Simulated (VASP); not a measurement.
# Settings for Zr: self-consistent run

Zr, P-3m1 (no. 164), 2 atoms in the cell. RPBE; PAW potentials Zr_sv (PBE set). VASP 6.6.1. The cell is changed on purpose: last atom moved by 0.08 Å along z, cell strained by +1.5% along z.

Wanted: energy within 0.5 meV/atom; forces within 0.003 eV/Å.

What the run is for: forces; Accuracy asked: tight.

POSCAR:
```
Zr
1.0
    3.2320000000      0.0000000000      0.0000000000
   -1.6160000000      2.7989941050      0.0000000000
    0.0000000000      0.0000000000      5.2242050000
Zr
2
Direct
    0.6666666700      0.3333333300      0.7500000000
    0.3333333300      0.6666666700      0.2655430300
```

The series start from Plane-wave cutoff (eV): 300; Smearing width (eV): 0.1; k-point mesh: 13 × 13 × 7; Precision mode (PREC): Accurate; Electronic threshold (eV): 1e-6; Bands in all (NBANDS): 22; Aspherical gradient terms in the spheres (LASPH): yes; Electronic algorithm: ALGO=Normal; Support grid and gradient cutoff: ADDGRID=False GGA_COMPAT=False; Density mixing: defaults. Each series keeps the choices made before it, and each single choice may use up half of a tolerance.

## Plane-wave cutoff (eV)

| Plane-wave cutoff (eV) | Energy less reference (meV/atom) | Forces, largest deviation (eV/Å) | SCF iterations | Time (s) |
|---|---|---|---|---|
| 180 | 115.64 | 0.1503 | 13 | 14 |
| 230 | 21.52 | 0.0089 | 16 | 20 |
| 260 | 14.75 | 0.0097 | 14 | 31 |
| 300 | 10.17 | 0.0101 | 12 | 30 |
| 340 | 6.65 | 0.0015 | 12 | 31 |
| 400 | 1.13 | 0.0002 | 12 | 45 |
| 480 | 0.37 | 0.0003 | 12 | 53 |
| 600 (reference) | 0.00 | 0.0000 | 12 | 103 |

Chosen: 600; the next looser run is off by more than half of the tolerance, so convergence isn't shown beyond this value.

## Smearing width (eV)

| Smearing width (eV) | Energy less reference (meV/atom) | Forces, largest deviation (eV/Å) | SCF iterations | Time (s) |
|---|---|---|---|---|
| 0.4 | 0.49 | 0.0176 | 12 | 101 |
| 0.3 | 0.53 | 0.0106 | 12 | 118 |
| 0.2 | 0.11 | 0.0066 | 12 | 92 |
| 0.15 | 0.01 | 0.0078 | 12 | 100 |
| 0.1 | -0.05 | 0.0080 | 12 | 103 |
| 0.05 (reference) | 0.00 | 0.0000 | 12 | 91 |

Chosen: 0.05; the next looser run is off by more than half of the tolerance, so convergence isn't shown beyond this value.

These runs use the 13 × 13 × 7 mesh.

## k-point mesh

| k-point mesh | Energy less reference (meV/atom) | Forces, largest deviation (eV/Å) | SCF iterations | Time (s) |
|---|---|---|---|---|
| 4 × 4 × 3 | 45.05 | 0.1529 | 12 | 10 |
| 5 × 5 × 3 | 4.58 | 0.0737 | 12 | 12 |
| 7 × 7 × 4 | 2.58 | 0.0093 | 12 | 22 |
| 9 × 9 × 5 | -3.00 | 0.0077 | 12 | 35 |
| 11 × 11 × 6 | 0.83 | 0.0402 | 12 | 62 |
| 13 × 13 × 7 | 0.20 | 0.0062 | 12 | 91 |
| 15 × 15 × 9 | -0.89 | 0.0317 | 12 | 159 |
| 18 × 18 × 10 (reference) | 0.00 | 0.0000 | 12 | 214 |

Chosen: 18 × 18 × 10; the next looser run is off by more than half of the tolerance, so convergence isn't shown beyond this value.

## Precision mode (PREC)

| Precision mode (PREC) | Energy less reference (meV/atom) | Forces, largest deviation (eV/Å) | SCF iterations | Time (s) |
|---|---|---|---|---|
| Low | 0.02 | 0.0000 | 12 | 99 |
| Normal | 0.00 | 0.0000 | 12 | 137 |
| Accurate (reference) | 0.00 | 0.0000 | 12 | 214 |

Chosen: Low, the loosest value from which every tighter one stays within half of the tolerance.

## Electronic threshold (eV)

| Electronic threshold (eV) | Energy less reference (meV/atom) | Forces, largest deviation (eV/Å) | SCF iterations | Time (s) |
|---|---|---|---|---|
| 0.001 | -0.04 | 0.0030 | 9 | 94 |
| 0.0001 | 0.00 | 0.0038 | 10 | 89 |
| 1e-5 | 0.00 | 0.0015 | 11 | 92 |
| 1e-6 | 0.00 | 0.0000 | 12 | 99 |
| 1e-7 | 0.00 | 0.0000 | 14 | 176 |
| 1e-8 (reference) | 0.00 | 0.0000 | 17 | 200 |

Chosen: 1e-6.

## Bands in all (NBANDS)

| Bands in all (NBANDS) | Energy less reference (meV/atom) | Forces, largest deviation (eV/Å) | SCF iterations | Time (s) |
|---|---|---|---|---|
| 13 | 0.89 | 0.0003 | 18 | 110 |
| 14 | 0.00 | 0.0003 | 12 | 92 |
| 16 | 0.00 | 0.0000 | 12 | 92 |
| 18 | 0.00 | 0.0000 | 12 | 107 |
| 22 | 0.00 | 0.0001 | 12 | 99 |
| 32 (reference) | 0.00 | 0.0000 | 12 | 182 |

Chosen: 14.

## Aspherical gradient terms in the spheres (LASPH)

| Aspherical gradient terms in the spheres (LASPH) | Energy less reference (meV/atom) | Forces, largest deviation (eV/Å) | SCF iterations | Time (s) |
|---|---|---|---|---|
| no | 0.16 | 0.0001 | 12 | 70 |
| yes (reference) | 0.00 | 0.0000 | 12 | 92 |

Chosen: no.

## Electronic algorithm

| Electronic algorithm | Energy less reference (meV/atom) | Forces, largest deviation (eV/Å) | SCF iterations | Time (s) |
|---|---|---|---|---|
| ALGO=Normal | 0.00 | 0.0000 | 12 | 70 |
| ALGO=Fast | 0.00 | 0.0002 | 20 | 125 |
| ALGO=VeryFast | no result | no result | 120 | 452 |
| ALGO=All ISEARCH=1 | 0.00 | 0.0065 | 24 | 105 |
| ALGO=All ISEARCH=0 | 0.00 | 0.0065 | 24 | 109 |
| ALGO=Damped TIME=0.4 | no result | no result | 120 | 362 |
| ALGO=Damped TIME=0.1 | no result | no result | 120 | 418 |

Chosen: ALGO=Normal; no other choice that stays within half of the tolerance saves 30 % of the time.

All of these runs have EDIFF = 1e-6, as chosen above.

## Support grid and gradient cutoff

| Support grid and gradient cutoff | Energy less reference (meV/atom) | Forces, largest deviation (eV/Å) | SCF iterations | Time (s) |
|---|---|---|---|---|
| ADDGRID=False GGA_COMPAT=False | 0.00 | 0.0000 | 12 | 70 |
| ADDGRID=True GGA_COMPAT=False | 0.02 | 0.0000 | 12 | 90 |
| ADDGRID=False GGA_COMPAT=True | 0.00 | 0.0000 | 12 | 78 |

Chosen: ADDGRID=False GGA_COMPAT=False.

## Density mixing

| Density mixing | Energy less reference (meV/atom) | Forces, largest deviation (eV/Å) | SCF iterations | Time (s) |
|---|---|---|---|---|
| defaults | 0.00 | 0.0000 | 12 | 70 |
| BMIX=0.0001 | 0.00 | 0.0002 | 14 | 86 |
| BMIX=2.0 | 0.00 | 0.0003 | 13 | 105 |
| INIMIX=0 | 0.00 | 0.0002 | 14 | 101 |
| MAXMIX=-10 | 0.00 | 0.0000 | 12 | 75 |
| MIXPRE=0 | 0.00 | 0.0005 | 11 | 82 |
| AMIX=0.4 AMIN=0.6 IMIX=2 | 0.00 | 0.0001 | 29 | 238 |

Chosen: defaults.

## All choices together

| Input | Energy less reference (meV/atom) | Forces, largest deviation (eV/Å) | Time (s) |
|---|---|---|---|
| the program's defaults (naive) | 27.91 | 0.0083 | 1.4 |
| chosen settings | 0.18 | 0.0001 | 70 |
| reference settings throughout | 0.00 | 0.0000 | 501 |

The chosen settings stay within the tolerance of the reference run, but the reference itself isn't shown to be converged in: Plane-wave cutoff (eV), Smearing width (eV), k-point mesh.

Values of the reference run: Forces: 0, 0, 0.3102, 0, 0, -0.3102 eV/Å.

## The input

INCAR:
```
SYSTEM = Zr
GGA = RP ; ISMEAR = 2
SIGMA = 0.05 ; LWAVE = .False.
LCHARG = .False. ; ISIF = 2
PREC = Low ; LASPH = .False.
LREAL = .False. ; ALGO = Normal
EDIFF = 1E-6 ; NELM = 120
GGA_COMPAT = .False. ; ENCUT = 600
NBANDS = 14 ; ADDGRID = .False.
```

KPOINTS:
```
Automatic mesh
0
Gamma
  18 18 10
  0 0 0
```

Commands:
```
cat potpaw_PBE.64/Zr_sv/POTCAR > POTCAR
mpirun -np 1 vasp_std > vasp.out
```

The chosen input took VASP 6.6.1 70 s on 1 core (Intel Xeon Platinum 8375C @ 2.90GHz (Ice Lake)), a shared host.

## An input that fails: cutoff far too low

It runs to its end, but against the unchanged starting input it is off by 33290.03 meV/atom in the energy, 3.3394 eV/Å in the forces.

Changes against the starting input:
```
- NELM = 120
- ENCUT = 300
+ NELM = 67
+ ENCUT = 80
```
